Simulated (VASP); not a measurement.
Consider the following.

```yaml
crystal:
  lattice:
    - [0.00000, 3.17922, 3.17922]
    - [3.17922, 0.00000, 3.17922]
    - [3.17922, 3.17922, 0.00000]
  atoms:
    - { symbol: Mg, position: [0.25000, 0.25000, 0.25000] }
    - { symbol: Mg, position: [0.75000, 0.75000, 0.75000] }
    - { symbol: Ge, position: [0.00000, 0.00000, 0.00000] }
```

Method: MS2 meta-GGA, VASP's PBE PAW potentials (set 64) (plane waves; VASP 6.6.1). Numerical set-up: 520 eV cut-off, 7×7×7 Γ-centred mesh, tetrahedra with Blöchl corrections, potentials Mg Ge_d.

### Question
Give the energies of bands 7 to 12 at the high-symmetry points, in eV from the valence-band maximum.

### Answer

```
band     Γ      X      U      L      W
----  ----  -----  -----  -----  -----
7     0.00  -4.58  -4.14  -4.92  -3.71
8     0.00  -2.04  -3.55  -0.74  -3.71
9     0.00  -2.04  -1.70  -0.74  -2.73
10    1.50   0.27   0.89   1.37   2.88
11    3.06   0.79   3.36   2.98   4.08
12    3.06   8.28   6.39   2.98   4.08
```

The gap is indirect, 0.27 eV, from the valence maximum at Γ to the conduction minimum at X.

Measured: gap 0.74 eV (computed value off by -0.47 eV), as given by Byungki Ryu et al., Journal of the Korean Physical Society (2019), arXiv:1905.06140.

The compound is Mg2Ge in the antifluorite structure. It was relaxed first.
